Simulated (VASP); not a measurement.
# TcIr (P-6m2) in VASP: further runs

TcIr is run at these levels: r2SCAN; tasks: single point.

All numbers are computed with VASP 6.6.1; they aren't measurements. Logs are shortened: lines on timing, memory, paths and dates and some standing lists are left out, and cuts for length are marked.

## 1. The cell of the first run

It takes space group P-6m2 (No. 187, hexagonal). The conventional cell has a = 2.740 Å, b = 2.740 Å, c = 4.355 Å, α = 90.00°, β = 90.00°, γ = 120.00°. Tc (site symmetry -6m2) has 6 Ir at 2.69 Å and 6 Tc at 2.74 Å within 3.5 Å. Within 3.5 Å of Ir (site symmetry -6m2) lie 6 Tc at 2.69 Å and 6 Ir at 2.74 Å.

## 2. Single point, r2SCAN

POSCAR

```
TcIr
1.0
    2.7399060000      0.0000000000      0.0000000000
   -1.3699530000      2.3728280000      0.0000000000
    0.0000000000      0.0000000000      4.3554610000
Tc Ir
1 1
Direct
    0.3333333333      0.6666666667      0.0000000000
    0.6666666667      0.3333333333      0.5000000000
```

INCAR.step1

```
SYSTEM = TcIr
PREC = Accurate
ENCUT = 660
ISMEAR = 1
SIGMA = 0.1
LREAL = .FALSE.
LASPH = .TRUE.
NELM = 120
NBANDS = 23
GGA = PE
ALGO = Normal
EDIFF = 1E-5
LWAVE = .TRUE.
LCHARG = .FALSE.
GGA_COMPAT = .FALSE.
```

INCAR.step2

```
SYSTEM = TcIr
PREC = Accurate
ENCUT = 660
EDIFF = 1E-6
ISMEAR = 1
SIGMA = 0.1
LREAL = .FALSE.
LASPH = .TRUE.
NELM = 120
ALGO = Normal
ISIF = 2
LWAVE = .FALSE.
LCHARG = .FALSE.
METAGGA = R2SCAN
LMIXTAU = .TRUE.
NBANDS = 23
ISTART = 1
GGA_COMPAT = .FALSE.
```

KPOINTS

```
Automatic mesh
0
G
  10 10 5
  0 0 0
```

Potentials or basis: VASP PAW PBE potentials, release 64 (Tc_sv, Ir_sv_GW).

Launch:

```sh
> cat potpaw_PBE.64/Tc_sv/POTCAR potpaw_PBE.64/Ir_sv_GW/POTCAR > POTCAR
> cp INCAR.step1 INCAR
> mpirun -np 1 vasp_std > vasp.out
> cp INCAR.step2 INCAR
> mpirun -np 1 vasp_std > vasp.out
```

OUTCAR:

```text
SYSTEM = TcIr
   PREC = Accurate
   ENCUT = 660
   EDIFF = 1E-6
   ISMEAR = 1
   LREAL = .FALSE.
   LASPH = .TRUE.
   NELM = 120
   ISIF = 2
   METAGGA = R2SCAN
   ISTART = 1

 ion  position               nearest neighbor table
   1  0.333  0.667  0.000-   2 2.69   2 2.69   2 2.69   2 2.69   2 2.69   2 2.69
   2  0.667  0.333  0.500-   1 2.69   1 2.69   1 2.69   1 2.69   1 2.69   1 2.69

  LATTYP: Found a hexagonal cell.
 ALAT       =     2.7399060000
 C/A-ratio  =     1.5896388416

  Lattice vectors:

 A1 = (   2.7399060000,   0.0000000000,   0.0000000000)
 A2 = (  -1.3699530000,   2.3728280000,   0.0000000000)
 A3 = (   0.0000000000,   0.0000000000,   4.3554610000)

Analysis of symmetry for initial positions (statically):
=====================================================================
 Subroutine PRICEL returns:
 Original cell was already a primitive cell.

 Routine SETGRP: Setting up the symmetry group for a
 hexagonal supercell.

 Subroutine GETGRP returns: Found 12 space group operations
 (whereof 12 operations were pure point group operations)
 out of a pool of 24 trial point group operations.

The static configuration has the point symmetry D_3h.

Analysis of symmetry for dynamics (positions and initial velocities):
=====================================================================
 Subroutine PRICEL returns:
 Original cell was already a primitive cell.

 Routine SETGRP: Setting up the symmetry group for a
 hexagonal supercell.

 Subroutine GETGRP returns: Found 12 space group operations
 (whereof 12 operations were pure point group operations)
 out of a pool of 24 trial point group operations.

The dynamic configuration has the point symmetry D_3h.

 Subroutine INISYM returns: Found 12 space group operations
 (whereof 12 operations are pure point group operations),
 and found     1 'primitive' translations

----------------------------------------------------------------------------------------

                                     Primitive cell

  volume of cell :      28.3163

  direct lattice vectors                    reciprocal lattice vectors
     2.739906000  0.000000000  0.000000000     0.364976025  0.210719024  0.000000000
    -1.369953000  2.372828000  0.000000000     0.000000000  0.421438048  0.000000000
     0.000000000  0.000000000  4.355461000     0.000000000  0.000000000  0.229596821

  length of vectors
     2.739906000  2.739905827  4.355461000     0.421438021  0.421438048  0.229596821

  position of ions in fractional coordinates (direct lattice)
     0.333333333  0.666666667  0.000000000
     0.666666667  0.333333333  0.500000000

  ion indices of the primitive-cell ions
   primitive index   ion index
                 1           1
                 2           2

----------------------------------------------------------------------------------------

 KPOINTS: Automatic mesh

Automatic generation of k-mesh.
 Grid dimensions read from file:
 generate k-points for:   10   10    5

 Generating k-lattice:

  Cartesian coordinates                     Fractional coordinates (reciprocal lattice)
     0.036497602  0.021071902  0.000000000     0.100000000  0.000000000  0.000000000
     0.000000000  0.042143805  0.000000000     0.000000000  0.100000000  0.000000000
     0.000000000  0.000000000  0.045919364     0.000000000  0.000000000  0.200000000

  Length of vectors
     0.042143802  0.042143805  0.045919364

  Shift w.r.t. Gamma in fractional coordinates (k-lattice)
     0.000000000  0.000000000  0.000000000

 Subroutine IBZKPT returns following result:
 ===========================================

 Found     42 irreducible k-points:

 Following reciprocal coordinates:
            Coordinates               Weight
  0.000000  0.000000  0.000000      1.000000
  0.100000 -0.000000  0.000000      6.000000
  0.200000 -0.000000  0.000000      6.000000
  0.300000 -0.000000  0.000000      6.000000
  0.400000  0.000000  0.000000      6.000000
  0.500000 -0.000000  0.000000      3.000000
[... 16 lines left out ...]
  0.300000  0.100000  0.200000     24.000000
  0.400000  0.100000  0.200000     24.000000
 [... further k-points ...]
   k-points           NKPTS =     42   k-points in BZ     NKDIM =     42   number of bands    NBANDS=     23
   number of dos      NEDOS =    301   number of ions     NIONS =      2
   total plane-waves  NPLWV =  20736
   dimension x,y,z NGX =    24 NGY =   24 NGZ =   36
   dimension x,y,z NGXF=    48 NGYF=   48 NGZF=   72
   ions per type =               1   1
   NGX,Y,Z   is equivalent  to a cutoff of  14.56, 14.56, 13.74 a.u.
   NGXF,Y,Z  is equivalent  to a cutoff of  29.12, 29.12, 27.48 a.u.
 SYSTEM =  TcIr
   PREC   = accura    normal or accurate (medium, high low for compatibility)
   ISTART =      1    job   : 0-new  1-cont  2-samecut
   ICHARG =      0    charge: 1-file 2-atom 10-const
   ISPIN  =      1    spin polarized calculation?
   LNONCOLLINEAR =      F non collinear calculations
   LSORBIT =      F    spin-orbit coupling
   LASPH  =      T    aspherical Exc in radial PAW
   ENCUT  =  660.0 eV  48.51 Ry    6.96 a.u.   5.74  5.74  9.12*2*pi/ulx,y,z
   NELM   =    120;   NELMIN=  2; NELMDL=  0     # of ELM steps
   EDIFF  = 0.1E-05   stopping-criterion for ELM
   LREAL  =      F    real-space projection
   EDIFFG = 0.1E-04   stopping-criterion for IOM
   NSW    =      0    number of steps for IOM
   IBRION =     -1    ionic relax: 0-MD 1-quasi-New 2-CG
   NFREE  =      0    steps in history (QN), initial steepest desc. (CG)
   ISIF   =      2    stress and relaxation
   ISYM   =      2    0-nonsym 1-usesym 2-fastsym
   POTIM  = 0.5000    time-step for ionic-motion
   TEBEG  =    0.0;   TEEND  =   0.0 temperature during run
   PSTRESS=    0.0 pullay stress
   NELECT =      32.0000    total number of electrons
   NUPDOWN=      -1.0000    fix difference up-down
   EMIN   =  10.00;   EMAX   =-10.00  energy-range for DOS
   EFERMI =   0.00;   METHOD = LEGACY
   ISMEAR =     1;   SIGMA  =   0.10  broadening in eV -4-tet -1-fermi 0-gaus
   EFERMI_NEDOS =   21; number of points for ismear=-14 and -15
   IALGO  =     38    algorithm
   IMIX   =      4    mixing-type and parameters
     AMIX     =   0.40;   BMIX     =  1.00
     AMIX_MAG =   1.60;   BMIX_MAG =  1.00
  volume/ion in A,a.u.               =      14.16        95.54
  Fermi-wavevector in a.u.,A,eV,Ry     =   1.705216  3.222392 39.562512  2.907763
  Thomas-Fermi vector in A             =   2.784477
   LORBIT       =      0    0 simple, 1 ext, 2 COOP (PROOUT), +10 PAW based schemes
   METAGGA = R2SCAN    functional components
   LHFCALC =     F    Hartree Fock is set to
   AEXX    =    0.0000 exact exchange contribution
   IVDW    =     0    specifies the selected vdW correction
   LEPSILON=     F    determine dielectric tensor
   LRPA    =     F    only Hartree local field effects (RPA)
 non-spin polarized calculation
 Methfessel and Paxton  Order N= 1 SIGMA  =   0.10
  energy-cutoff  :      660.00
  volume of cell :       28.32
 maximum number of plane-waves:      1100
 NGX is ok and might be reduce to    24
   NGX = 11   NGY = 11   NGZ = 19

 number of electron      32.0000000 magnetization

 Free energy of the ion-electron system (eV)
  ---------------------------------------------------
  ext. energy  EPLUGINS =         0.00000000
  ---------------------------------------------------
  free energy    TOTEN  =       -79.35843545 eV

  energy without entropy =      -79.35794890  energy(sigma->0) =      -79.35827327

 E-fermi :  14.0332     XC(G=0): -15.6198

 val. band max:       14.0161301093   @ k =   0.4000   0.1000   0.4000
 cond. band min:      14.0832123581   @ k =   0.3000  -0.0000   0.0000
 fundamental gap:      0.0670822488
 Fermi energy:        14.0332191767

 k-point     1 :       0.0000    0.0000    0.0000
  band No.  band energies     occupation
      1     -81.0001      2.00000
      2     -55.2888      2.00000
      3     -37.2592      2.00000
      4     -36.9087      2.00000
      5     -36.9087      2.00000
      6     -26.6345      2.00000
[... 15 lines left out ...]
     22      28.4892      0.00000
     23      30.8574      0.00000

 k-point     2 :       0.1000   -0.0000    0.0000
  band No.  band energies     occupation
      1     -80.9960      2.00000
      2     -55.2744      2.00000
      3     -37.2498      2.00000
      4     -36.9661      2.00000
      5     -36.9225      2.00000
      6     -26.6243      2.00000
[... 15 lines left out ...]
     22      29.2163      0.00000
     23      31.3243      0.00000

 k-point     3 :       0.2000   -0.0000    0.0000
  band No.  band energies     occupation
      1     -80.9850      2.00000
      2     -55.2368      2.00000
      3     -37.2251      2.00000
      4     -37.1147      2.00000
      5     -36.9587      2.00000
      6     -26.5977      2.00000
[... 15 lines left out ...]
     22      29.6541      0.00000
     23      31.3448      0.00000

 k-point     4 :       0.3000   -0.0000    0.0000
  band No.  band energies     occupation
      1     -80.9715      2.00000
      2     -55.1899      2.00000
      3     -37.2954      2.00000
      4     -37.1945      2.00000
      5     -37.0030      2.00000
      6     -26.6588      2.00000
[... 15 lines left out ...]
     22      26.3937      0.00000
     23      29.6524      0.00000

 k-point     5 :       0.4000    0.0000    0.0000
  band No.  band energies     occupation
      1     -80.9605      2.00000
      2     -55.1516      2.00000
      3     -37.4390      2.00000
      4     -37.1697      2.00000
      5     -37.0387      2.00000
      6     -26.9010      2.00000
[... 434 lines left out ...]
 k-point    22 :       0.2000    0.1000    0.2000
  band No.  band energies     occupation
      1     -80.9762      2.00000
      2     -55.2064      2.00000
      3     -37.2213      2.00000
      4     -37.2012      2.00000
      5     -37.0020      2.00000
      6     -26.5845      2.00000
[... 15 lines left out ...]
     22      28.7045      0.00000
     23      30.1428      0.00000

 k-point    23 :       0.3000    0.1000    0.2000
  band No.  band energies     occupation
      1     -80.9640      2.00000
      2     -55.1635      2.00000
      3     -37.3728      2.00000
      4     -37.1769      2.00000
      5     -37.0526      2.00000
      6     -26.7814      2.00000
[... 15 lines left out ...]
     22      27.1099      0.00000
     23      28.2443      0.00000

 k-point    24 :       0.4000    0.1000    0.2000
  band No.  band energies     occupation
      1     -80.9564      2.00000
      2     -55.1369      2.00000
      3     -37.4655      2.00000
      4     -37.1615      2.00000
      5     -37.0837      2.00000
      6     -26.9358      2.00000
[... 15 lines left out ...]
     22      26.2975      0.00000
     23      26.8023      0.00000

 [... further k-points ...]

------------------------ aborting loop because EDIFF is reached ----------------------------------------

  FORCE on cell =-STRESS in cart. coord.  units (eV):
  Direction    XX          YY          ZZ          XY          YZ          ZX
  --------------------------------------------------------------------------------------
  -------------------------------------------------------------------------------------
  Total       -0.3147968     -0.3147968     -0.4363009      0.0000000     -0.0000000     -0.0000000
  in kB      -17.8116803    -17.8116773    -24.6865613      0.0000000     -0.0000000     -0.0000000
  external PRESSURE =     -20.1033063 kB  Pullay stress =       0.0000000 kB

 VOLUME and BASIS-vectors are now :
 -----------------------------------------------------------------------------
  energy-cutoff  :      660.00
  volume of cell :       28.32
      direct lattice vectors                 reciprocal lattice vectors
     2.739906000  0.000000000  0.000000000     0.364976025  0.210719024  0.000000000
    -1.369953000  2.372828000  0.000000000     0.000000000  0.421438048  0.000000000
     0.000000000  0.000000000  4.355461000     0.000000000  0.000000000  0.229596821

 POSITION                                       TOTAL-FORCE (eV/Angst)
 -----------------------------------------------------------------------------------
     -0.00000      1.58189      0.00000         0.000000      0.000000      0.000000
      1.36995      0.79094      2.17773        -0.000000      0.000000      0.000000
 -----------------------------------------------------------------------------------
    total drift:                               -0.000000      0.000000      0.000000

  FREE ENERGIE OF THE ION-ELECTRON SYSTEM (eV)
  ---------------------------------------------------
  free  energy   TOTEN  =       -79.3584354507 eV

  energy  without entropy=      -79.3579489021  energy(sigma->0) =      -79.35827327
```

Wall time 74 s (1 thread of Intel Xeon Platinum 8488C (Sapphire Rapids), shared host); peak memory 0.2 GiB.

What came out:

```
Free energy            : -79.3584 eV
Pressure               : -2.0 GPa
Band gap on the k mesh : zero (bands 16 and 17 overlap by 2.78 eV)
```

Stress tensor (GPa, compression positive):
```
-1.78  0.00  0.00
 0.00 -1.78  0.00
 0.00  0.00 -2.47
```

Levels at points of the mesh, in eV from the Fermi level:
```csv
k point,band 12,band 13,band 14,band 15,band 16,band 17,band 18,band 19,band 20,band 21
"(0.00, 0.00, 0.00)",-3.59,-2.78,-1.89,-1.89,-1.66,-1.66,0.47,1.55,1.55,9.83
"(0.50, 0.00, 0.00)",-3.60,-2.56,-2.48,-1.84,0.93,2.28,2.81,4.01,5.81,10.08
```

Caveat: the PAW data sets were made with another functional, which shifts forces and pressure a little; spin-orbit coupling is left out, which moves the levels of the heavy elements.

## 3. Single point, r2SCAN

POSCAR is that of step 2.

INCAR.step1

```
PREC     = Accurate       # precision mode
ENCUT    = 660            # plane-wave cutoff, eV
ISMEAR   = 1              # smearing method
SIGMA    = 0.3            # smearing width, eV
LREAL    = False          # projectors in reciprocal space
LASPH    = True           # aspherical terms in the spheres
NELM     = 120            # most SCF steps
NBANDS   = 23             # bands
GGA      = PE             # functional
ALGO     = Normal         # electronic algorithm
EDIFF    = 1E-5           # SCF threshold, eV
LWAVE    = True           # write WAVECAR
LCHARG   = False          # write CHGCAR
GGA_COMPAT= False
```

INCAR.step2

```
PREC     = Accurate       # precision mode
ENCUT    = 660            # plane-wave cutoff, eV
EDIFF    = 1E-6           # SCF threshold, eV
ISMEAR   = 1              # smearing method
SIGMA    = 0.3            # smearing width, eV
LREAL    = False          # projectors in reciprocal space
LASPH    = True           # aspherical terms in the spheres
NELM     = 120            # most SCF steps
ALGO     = Normal         # electronic algorithm
ISIF     = 2              # what is computed and relaxed
LWAVE    = False          # write WAVECAR
LCHARG   = False          # write CHGCAR
METAGGA  = R2SCAN         # meta-GGA
LMIXTAU  = True         
NBANDS   = 23             # bands
ISTART   = 1            
GGA_COMPAT= False
```

KPOINTS

```
Automatic mesh
0
Gamma
  10 10 5
```

Potentials or basis: VASP PAW PBE potentials, release 64 (Tc_sv, Ir_sv_GW).

Launch:

```sh
> cat potpaw_PBE.64/Tc_sv/POTCAR potpaw_PBE.64/Ir_sv_GW/POTCAR > POTCAR
> cp INCAR.step1 INCAR
> mpirun -np 1 vasp_std > vasp.out
> cp INCAR.step2 INCAR
> mpirun -np 1 vasp_std > vasp.out
```

It took 58 s on 1 thread of Intel Xeon 6975P-C (Granite Rapids), shared host; peak memory 0.2 GiB.

Results (log left out):

* Free energy: -79.3594 eV
* Pressure: -2.0 GPa
* Band gap on the k mesh: zero (bands 16 and 17 overlap by 2.76 eV)

Levels at points of the mesh, in eV from the Fermi level:
| k point | band 13 | band 14 | band 15 | band 16 | band 17 | band 18 | band 19 | band 20 |
| --- | --- | --- | --- | --- | --- | --- | --- | --- |
| (0.00, 0.00, 0.00) | -2.78 | -1.89 | -1.89 | -1.66 | -1.66 | 0.47 | 1.55 | 1.55 |
| (0.50, 0.00, 0.00) | -2.56 | -2.48 | -1.84 | 0.91 | 2.28 | 2.82 | 4.01 | 5.81 |

Caveat: so wide a smearing shifts energies and pressures; the PAW data sets were made with another functional, which shifts forces and pressure a little; spin-orbit coupling is left out, which moves the levels of the heavy elements.
